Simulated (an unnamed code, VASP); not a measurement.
# Ta32H (interstitial H in bcc Ta, hop from a tetrahedral to the next tetrahedral site) in two plane-wave programs, part 2 of 2

Wanted: the spread between two codes on one cell, functional and k mesh. Of the first pair: The structure shown is the start of the unnamed-code relaxation below; VASP solves that cell, so the two are compared at the walk's first step.

VASP 6.6.1 and the unnamed code.

So far. Step 4 (Differences): The forces differ by 2.7 meV/Å r.m.s., which is 1.1 % of the r.m.s. force of 0.250 eV/Å (both taken over all components). Step 5 (unnamed code: relaxation, r2SCAN): This is the run of step 2 again, met here at its other cell.

**6. VASP: single point, r2SCAN, relaxed atoms in a fixed cell, pair 2**

Level of this step: r2SCAN; plane waves and PAW (Ta_pv, H) (VASP).

The same cell, functional, mesh and smearing now go to VASP, with its own data sets.

Contents of INCAR:

```
SYSTEM = Ta32H
PREC = Accurate
ENCUT = 440
EDIFF = 1E-06
NELM = 120
ISMEAR = 1
SIGMA = 0.1
LREAL = Auto
ALGO = Normal
METAGGA = R2SCAN
LASPH = .TRUE.
NBANDS = 204
LORBIT = 11
LWAVE = .FALSE.
LCHARG = .FALSE.
ISIF = 2
GGA_COMPAT = .FALSE.
LMIXTAU = .TRUE.
```

Contents of POSCAR:

```
Ta32H
1.0
    0.0000000000      6.6142287000      6.6142287000
    6.6142287000      0.0000000000      6.6142287000
    6.6142287000      6.6142287000      0.0000000000
Ta H
32 1
Direct
    0.9996593495      0.9993407642      0.0006592358
    0.1253885263      0.1241170742      0.1262315780
    0.2505624970      0.2497518111      0.2498319865
    0.3815568097      0.3735961285      0.3684431903
    0.9992628215      0.0012315780      0.5003885263
    0.1240174035      0.1232481747      0.6259825965
    0.2514038715      0.2434431903      0.7565568097
    0.3752481889      0.3744375030      0.8751680135
    0.9997518111      0.5005624970      0.9998537054
    0.1244375030      0.6252481889      0.1251462946
    0.2509825965      0.7517518253      0.2482481747
    0.3753406505      0.8756592358      0.3746593495
    0.9934431903      0.5014038715      0.4985961285
    0.1235961285      0.6315568097      0.6264038715
    0.2496114737      0.7508829258      0.7507371785
    0.3757371785      0.8737684220      0.8758829258
    0.5001170569      0.0001751467      0.9998248533
    0.6248248533      0.1248829431      0.1251751467
    0.7512315780      0.2492628215      0.2491170742
    0.8741170742      0.3753885263      0.3742628215
    0.5001680135      0.0001462946      0.4994375030
    0.6248537054      0.1248319865      0.6255624970
    0.7493407642      0.2496593495      0.7503406505
    0.8732481747      0.3740174035      0.8767518253
    0.5008829258      0.4996114737      0.9987684220
    0.6256592358      0.6253406505      0.1243407642
    0.7501751467      0.7501170569      0.2498829431
    0.8748319865      0.8748537054      0.3747518111
    0.5017518253      0.5009825965      0.4990174035
    0.6237684220      0.6257371785      0.6246114737
    0.7501462946      0.7501680135      0.7502481889
    0.8748829431      0.8748248533      0.8751170569
    0.1875000000      0.4375000000      0.5625000000
```

Contents of KPOINTS:

```
Automatic mesh
0
Gamma
4 4 4
0 0 0
```

PAW data sets: Ta_pv and H (PBE family, release 64).

On the command line:

```bash
$ export OMP_NUM_THREADS=3
$ mpirun -np 1 vasp_std
```

Output:

```text
[banner, memory and clock lines left out]
running    1 mpi-ranks, on    1 nodes
[...]
Offloading initialized ...    1 GPUs detected
[...]
[... a notice as in an earlier step ...]

 LDA part: xc-table for (None), standard interpolation
 POSCAR, INCAR and KPOINTS ok, starting setup
[...]
entering main loop
       N       E                     dE             d eps       ncg     rms          rms(c)
DAV:   1     0.260521145684E+04    0.26052E+04   -0.18253E+05  5392   0.166E+03
DAV:   2    -0.140153741500E+04   -0.40067E+04   -0.39064E+04  5460   0.536E+02
DAV:   3    -0.165225376758E+04   -0.25072E+03   -0.23459E+03  6652   0.110E+02
DAV:   4    -0.166490316568E+04   -0.12649E+02   -0.11712E+02  6248   0.192E+01
[...]
DAV:  15    -0.155855860196E+04    0.27129E-05   -0.59461E-05  6040   0.264E-02    0.146E-02
DAV:  16    -0.155855859854E+04    0.34122E-05   -0.65413E-06  4752   0.857E-03    0.773E-03
DAV:  17    -0.155855859937E+04   -0.82058E-06   -0.82743E-07  3192   0.373E-03
   1 F= -.15585586E+04 E0= -.15585676E+04  d E =0.270129E-01
```

OUTCAR, selected parts (step 6):

```text
  Total        4.1573406      4.1573406      4.3710979      0.0000000      0.0000000      0.0000000
  in kB       11.5095559     11.5095559     12.1013409      0.0000000      0.0000000      0.0000000
  external PRESSURE =      11.7068176 kB  Pullay stress =       0.0000000 kB

 POSITION                                       TOTAL-FORCE (eV/Angst)
 -----------------------------------------------------------------------------------
      6.61423      6.61634     13.22184         0.000000      0.001220      0.000491
      1.65586      1.66427      1.65029         0.000088      0.001610      0.000640
      3.30436      3.30972      3.30919         0.000988      0.000634     -0.000919
      4.90802      4.96067      4.99475        -0.011992      0.000000      0.005794
      3.31783      9.91904      6.61750         0.001610     -0.000088     -0.000640
      4.95558      4.96067      1.63547        -0.000696      0.000000     -0.000655
      6.61423      6.66688      3.27303         0.000000      0.011992     -0.005794
      8.26518      8.27054      4.95859        -0.000634     -0.000988      0.000919
      9.92410     13.22585      9.92342        -0.000988     -0.000634     -0.000919
      4.96328      1.65080      4.95859         0.000634      0.000988      0.000919
      6.61423      3.30203      6.63231         0.000000     -0.000696      0.000655
      8.26989      4.96067      8.27440         0.001220      0.000000     -0.000491
      6.61423      9.86869      9.88726         0.000000     -0.011992     -0.005794
      8.32044      4.96067      4.99475         0.011992      0.000000      0.005794
[...]
-----------------------------------------------------------------------------------
    total drift:                                0.000000     -0.000000      0.000000

  FREE ENERGIE OF THE ION-ELECTRON SYSTEM (eV)
  ---------------------------------------------------
  free  energy   TOTEN  =     -1558.5585993650 eV

  energy  without entropy=    -1558.5856122304  energy(sigma->0) =    -1558.56760365

[... 2 further parts left out ...]
[key lines of the parts left out:]
E-fermi :   5.2894
```

The run ends at a pressure of 1.17 GPa, with forces up to 0.013 eV/Å.

**7. Side by side**

What differs besides the data sets and the points named for the pairs above, as far as they apply: the data sets hold 417 valence electrons in the unnamed code (on its default PAW (the set named soft_2) files) and 353 in VASP. Total energies have different zeros and are not compared.

The largest component of a force difference here is 9 meV/Å.

**8. Summary of results**

| Quantity | Value |
| --- | --- |
| r.m.s. force difference (single point, r2SCAN, start cell, pair 1) | 1.1 % of the r.m.s. force |
| r.m.s. force difference (single point, r2SCAN, relaxed atoms in a fixed cell, pair 2) | 2.2 meV/Å |

**Reading.** The r.m.s. force difference is 1.1 % of the r.m.s. force (single point, r2SCAN, start cell, pair 1), within the 3 % picked in this series as the mark of a large difference. The data sets hold unlike numbers of valence electrons (417 in the unnamed code and 353 in VASP), so part of the differences may come from the potentials. How closely two codes agree says nothing of how well the functional describes the real material.

[Lines on the potential files, build, host, timing and source positions are cut from VASP's logs without a mark.]

[Logs are printed without paths, hosts, clocks, repeated set-up lines and the standing remarks that a program may print on its own settings, such as how far it seeks lower states.]

[Hosts, paths, dates, database ids (printed as entryN), source tags and the programs' standing remarks are cut or masked in the printed files.]

[VASP runs that did not converge can be left out without a line of their own.]
